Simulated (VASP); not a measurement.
# Dynamics of ZnGaBiSe4 at finite temperature, part 3 of 3

Aim: follow ZnGaBiSe4 in time and read averages from the run. The cell is invented: it takes the structure of a Materials Project entry for ZnGa2Se4 (space group 82 there), with some of its atoms replaced by other elements, volume scaled by an estimate. It may not be a known or stable phase.

VASP 6.6.1; PBE; plane waves and PAW (Bi, Se, Ga, Zn); invented cell.

So far. Step 2 (Relax the host): The run ended after 19 ionic steps, 2.957 eV below its first step, once forces and stress met EDIFFG = -0.02.

### 3. Molecular dynamics (continued)

OUTCAR, selected parts (step 3):

```text
 Found      1 irreducible k-points:

   k-points           NKPTS =      1   k-points in BZ     NKDIM =      1   number of bands    NBANDS=    105

   dimension x,y,z NGX =    42 NGY =   36 NGZ =   54
   dimension x,y,z NGXF=    84 NGYF=   72 NGZF=  108

   ENCUT  =  240.0 eV  17.64 Ry    4.20 a.u.  13.85 10.99 17.68*2*pi/ulx,y,z

   NELECT =     176.0000    total number of electrons

 E-fermi :   2.0498

 k-point     1 :       0.0000    0.0000    0.0000
  band No.  band energies     occupation
    ...
     84       0.9974      1.99968
     85       1.0947      1.99927
     86       1.1332      1.99900
     87       1.2994      1.99604
     88       1.5100      1.97749
     89       2.5826      0.02382
     90       2.8312      0.00306
     91       2.9357      0.00129
     92       3.0614      0.00045
     93       3.1485      0.00022
    ...

  Total        3.7712725      2.6002710    -11.4867395     -3.6841336     -1.9754782      3.3253652
  in kB        7.2813508      5.0204502    -22.1779202     -7.1131082     -3.8141370      6.4204193
  external PRESSURE =      -3.2920397 kB  Pullay stress =       0.0000000 kB

  energy-cutoff  :      240.00
  volume of cell :      829.83
      direct lattice vectors                 reciprocal lattice vectors
     0.000000000  0.000000000 10.964325840     0.081279814  0.081279814  0.091204878
     6.151588892 -6.151588877  0.000000000     0.081279814 -0.081279814  0.000000000
     6.151588877  6.151588892-10.964325840     0.081279814  0.081279814  0.000000000

 POSITION                                       TOTAL-FORCE (eV/Angst)
 -----------------------------------------------------------------------------------
      0.16625      0.00529     10.73419        -0.379446     -0.273174      0.555123
      3.51118      3.01031     -4.63969        -1.600228     -1.095003      0.113816
      2.90409     -2.85718      5.19494         0.465918     -0.527288     -0.209781
      5.73874     -0.05215     -0.04110        -0.268863      0.461725      0.336825
      7.45325     -1.27656     -1.70954         0.402469     -1.033114     -0.243506
     10.68832      1.32679     -7.15038        -0.355766     -0.133144     -0.309595
      4.79109      1.45157      4.45190         0.993354     -0.797089     -0.450386
      7.90590      4.18359     -1.52284         0.701260     -0.183932      0.558999
      7.25284     -4.87505      7.13121         0.431625      0.592231      0.838346
     10.29069     -1.46735      0.98602         0.159822      0.165496      0.548951
      4.49642     -1.85464      1.71517        -0.316048      0.695236      0.434620
      7.83085      1.28131     -4.25446        -0.575698      0.625317     -0.007536
      1.31086     -0.89238      3.74518         0.564259      0.330863     -0.422566
      4.47939      2.11510     -2.20136         0.235165     -0.747830      0.702300
      4.48950     -4.28901      9.80685         0.192580     -0.251859     -0.240051
      7.87914     -1.92007      4.46287         0.056323      0.348237     -0.794133
      2.22561      1.67470      1.16064        -0.326539     -0.268448     -0.010298
      5.18013      4.91569     -3.78792         0.517414      1.591188     -0.680926
      4.62212     -1.58868      7.04944         0.371954      0.133985     -0.579451
      7.52495      1.29146      1.75913        -0.136101      0.226884     -0.195169
      3.42795      0.30596      2.84088        -0.883635     -0.864207     -0.217063
      6.56616      3.08897     -3.19878         0.223982     -0.857741      0.821858
      6.05699     -3.15793     -2.56893        -0.395484      0.452244     -0.846026
      8.96900     -0.26998      3.04539         0.673663     -0.124824     -0.970468
      6.02335     -5.94952      5.34297        -0.124487      0.012620     -0.000704
      9.03229     -2.95487     -0.54986         0.600899      0.703488     -0.048433
      8.99805      2.87967      0.24013        -0.332944      0.137863      0.364741
      6.21377     -0.52365      5.24323        -0.853445      0.712295      0.880512
 -----------------------------------------------------------------------------------
    total drift:                                0.042005      0.032017     -0.070001

  FREE ENERGIE OF THE ION-ELECTRON SYSTEM (eV)
  ---------------------------------------------------
  free  energy   TOTEN  =       -97.4039075703 eV

  energy  without entropy=      -97.3624036969  energy(sigma->0) =      -97.38315563

[... 3 further parts left out ...]
```

Rows from the run:

| time (fs) | T (K) | potential (meV/atom) | conserved (meV/atom) |
| --- | --- | --- | --- |
| 2.0 | 1400 | 0.0 | 0.00 |
| 36.0 | 641 | 94.7 | 0.14 |
| 68.0 | 732 | 83.3 | 0.08 |
| 102.0 | 608 | 98.8 | 0.10 |
| 134.0 | 663 | 91.9 | 0.07 |
| 168.0 | 587 | 101.4 | 0.06 |
| 202.0 | 621 | 97.1 | 0.03 |
| 234.0 | 736 | 82.8 | 0.03 |
| 268.0 | 606 | 99.0 | 0.06 |
| 300.0 | 589 | 101.1 | 0.06 |
| 334.0 | 678 | 90.0 | 0.04 |
| 368.0 | 694 | 88.1 | 0.03 |
| 400.0 | 761 | 79.7 | 0.03 |
| 434.0 | 828 | 71.3 | 0.00 |
| 466.0 | 698 | 87.5 | 0.01 |
| 500.0 | 829 | 71.2 | -0.02 |

Mean square displacement at the end: Bi 0.33 Å², Se 0.27 Å², Ga 0.22 Å², Zn 0.23 Å².

Positions (Å) and forces (eV/Å) at 500.0 fs:

```xyz
28
Lattice="0.000 0.000 10.964 6.152 -6.152 0.000 6.152 6.152 -10.964" Properties=species:S:1:pos:R:3:forces:R:3 pbc="T T T"
Bi    0.166    0.005   10.734   -0.379   -0.273    0.555
Bi    3.511    3.010   -4.640   -1.600   -1.095    0.114
Bi    2.904   -2.857    5.195    0.466   -0.527   -0.210
Bi    5.739   -0.052   -0.041   -0.269    0.462    0.337
Se    7.453   -1.277   -1.710    0.402   -1.033   -0.244
Se   10.688    1.327   -7.150   -0.356   -0.133   -0.310
Se    4.791    1.452    4.452    0.993   -0.797   -0.450
Se    7.906    4.184   -1.523    0.701   -0.184    0.559
Se    7.253   -4.875    7.131    0.432    0.592    0.838
Se   10.291   -1.467    0.986    0.160    0.165    0.549
Se    4.496   -1.855    1.715   -0.316    0.695    0.435
Se    7.831    1.281   -4.254   -0.576    0.625   -0.008
Se    1.311   -0.892    3.745    0.564    0.331   -0.423
Se    4.479    2.115   -2.201    0.235   -0.748    0.702
Se    4.489   -4.289    9.807    0.193   -0.252   -0.240
Se    7.879   -1.920    4.463    0.056    0.348   -0.794
Se    2.226    1.675    1.161   -0.327   -0.268   -0.010
Se    5.180    4.916   -3.788    0.517    1.591   -0.681
Se    4.622   -1.589    7.049    0.372    0.134   -0.579
Se    7.525    1.291    1.759   -0.136    0.227   -0.195
Ga    3.428    0.306    2.841   -0.884   -0.864   -0.217
Ga    6.566    3.089   -3.199    0.224   -0.858    0.822
Ga    6.057   -3.158   -2.569   -0.395    0.452   -0.846
Ga    8.969   -0.270    3.045    0.674   -0.125   -0.970
Zn    6.023   -5.950    5.343   -0.124    0.013   -0.001
Zn    9.032   -2.955   -0.550    0.601    0.703   -0.048
Zn    8.998    2.880    0.240   -0.333    0.138    0.365
Zn    6.214   -0.524    5.243   -0.853    0.712    0.881
```

Numbers from this step:

```
electronic cycles                          : 1018
electrons                                  : 176
mean temperature over the second half      : 702.2 K
mean potential energy over the second half : -3.463 eV/atom
drift of conserved energy                  : -0.3387 meV/atom/ps
```

The pair distribution g(r) has structure finer than the step of the table below, so its rows give means over 0.25 Å, whole bins alone (the curve runs from 0.0429 to 5.96 Å). Peaks (Å: height): Se-Se 3.986: 3.35; Se-Bi 2.786: 6.83, 5.014: 2.17; Se-Ga 2.443: 10.8, 5.014: 2.56; Bi-Bi 5.614: 4.01, 5.871: 1.48; Bi-Ga 3.729: 4.22, 3.986: 4.83, 4.500: 5.57.

Second half of the stage. Pair distribution g(r) against r; means over each step:

| r (Å) | Se-Se | Se-Bi | Se-Ga | Bi-Bi | Bi-Ga | Ga-Ga |
| --- | --- | --- | --- | --- | --- | --- |
| 1.75 | 0 | 0 | 0 | 0 | 0 | 0 |
| 2.00 | 0 | 0 | 0.0118 | 0 | 0 | 0 |
| 2.25 | 0 | 0 | 2.92 | 0 | 0 | 0 |
| 2.50 | 0 | 0.226 | 7.17 | 0 | 0 | 0 |
| 2.75 | 0 | 4.33 | 0.803 | 0 | 0 | 0 |
| 3.00 | 0 | 3.32 | 0.0450 | 0 | 0 | 0 |
| 3.25 | 0.275 | 0.267 | 0 | 0 | 0.118 | 0 |
| 3.50 | 0.678 | 0.116 | 0 | 0 | 1.16 | 0 |
| 3.75 | 1.96 | 0.339 | 0 | 0 | 2.95 | 0 |
| 4.00 | 2.79 | 0.822 | 0.0157 | 0 | 3.44 | 0 |
| 4.25 | 2.45 | 0.974 | 0.273 | 0 | 3.92 | 0 |
| 4.50 | 1.41 | 1.17 | 1.27 | 0 | 3.72 | 0 |
| 4.75 | 0.994 | 1.31 | 2.02 | 0 | 0.266 | 0 |
| 5.00 | 0.801 | 1.70 | 2.17 | 0 | 0.00686 | 0 |
| 5.25 | 0.522 | 1.24 | 1.22 | 0 | 0 | 0 |
| 5.50 | 0.326 | 0.776 | 0.643 | 0.885 | 0 | 0.428 |
| 5.75 | 0.475 | 0.318 | 0.443 | 1.74 | 0 | 1.36 |

Beyond half the shortest lattice vector, 4.3 Å, g(r) counts periodic images.

From every step, with the plain mean of all displacements taken off; figures from the saved frames alone differ a little. The mean square displacement by time:

| time (fs) | Bi (Å²) | Se (Å²) | Ga (Å²) | Zn (Å²) |
| --- | --- | --- | --- | --- |
| 25 | 0.0098 | 0.0215 | 0.0379 | 0.0117 |
| 50 | 0.0326 | 0.0584 | 0.0646 | 0.0242 |
| 75 | 0.0575 | 0.0955 | 0.0809 | 0.0442 |
| 100 | 0.0798 | 0.135 | 0.0801 | 0.0846 |
| 125 | 0.100 | 0.171 | 0.0614 | 0.129 |
| 150 | 0.120 | 0.201 | 0.0527 | 0.167 |
| 175 | 0.141 | 0.225 | 0.0551 | 0.188 |
| 200 | 0.162 | 0.241 | 0.0459 | 0.179 |
| 225 | 0.184 | 0.246 | 0.0390 | 0.169 |
| 250 | 0.204 | 0.240 | 0.0589 | 0.21 |
| 275 | 0.214 | 0.229 | 0.0966 | 0.296 |
| 300 | 0.215 | 0.224 | 0.0932 | 0.378 |
| 325 | 0.216 | 0.229 | 0.0733 | 0.418 |
| 350 | 0.223 | 0.234 | 0.0767 | 0.440 |
| 375 | 0.237 | 0.234 | 0.0771 | 0.457 |
| 400 | 0.257 | 0.241 | 0.08 | 0.423 |
| 425 | 0.284 | 0.259 | 0.0900 | 0.350 |
| 450 | 0.314 | 0.277 | 0.128 | 0.284 |
| 475 | 0.332 | 0.279 | 0.184 | 0.238 |

### 4. Summary of results

| Item | Value |
| --- | --- |
| stage 1 (nve, 1400 to 1400 K) | mean temperature over the second half 702 K |

**Reading.** Over the second half of the last stage the temperature averages 702 K (started at 1400 K, with no thermostat). The stage lasts 498 fs, and over its second half the mean square displacements average 0.26 Å² for Bi, 0.25 Å² for Se, 0.10 Å² for Ga and 0.35 Å² for Zn. The run is short and the cell small, so averages carry sampling noise and a crystal can overheat past its melting point. The potential energy still drifts in the second half, so the structure has not settled and the averages are not those of equilibrium. Pair distances beyond half the cell's width count periodic images.

Wall times of the underlying runs (VASP, PBE, ZnGaBiSe4), all on 4 MPI ranks of Intel Xeon 6975P-C (Granite Rapids), shared host:

| run | atoms | k-mesh | cutoff | wall time |
| --- | --- | --- | --- | --- |
| cell relaxation | 7 | 5×5×5 | 360 eV | 4.2 min |
| dynamics of 250 steps | 28 | 1×1×1 | 240 eV | 5.6 min |

[Lines on the potential files, build, host, timing and source positions are cut from VASP's logs without a mark.]

[Logs are printed without paths, hosts, clocks, repeated set-up lines and the standing remarks that a program may print on its own settings, such as how far it seeks lower states.]

[Hosts, paths, dates, database ids (printed as entryN), source tags and the programs' standing remarks are cut or masked in the printed files.]

[Runs that stopped without an error message from VASP are left out.]
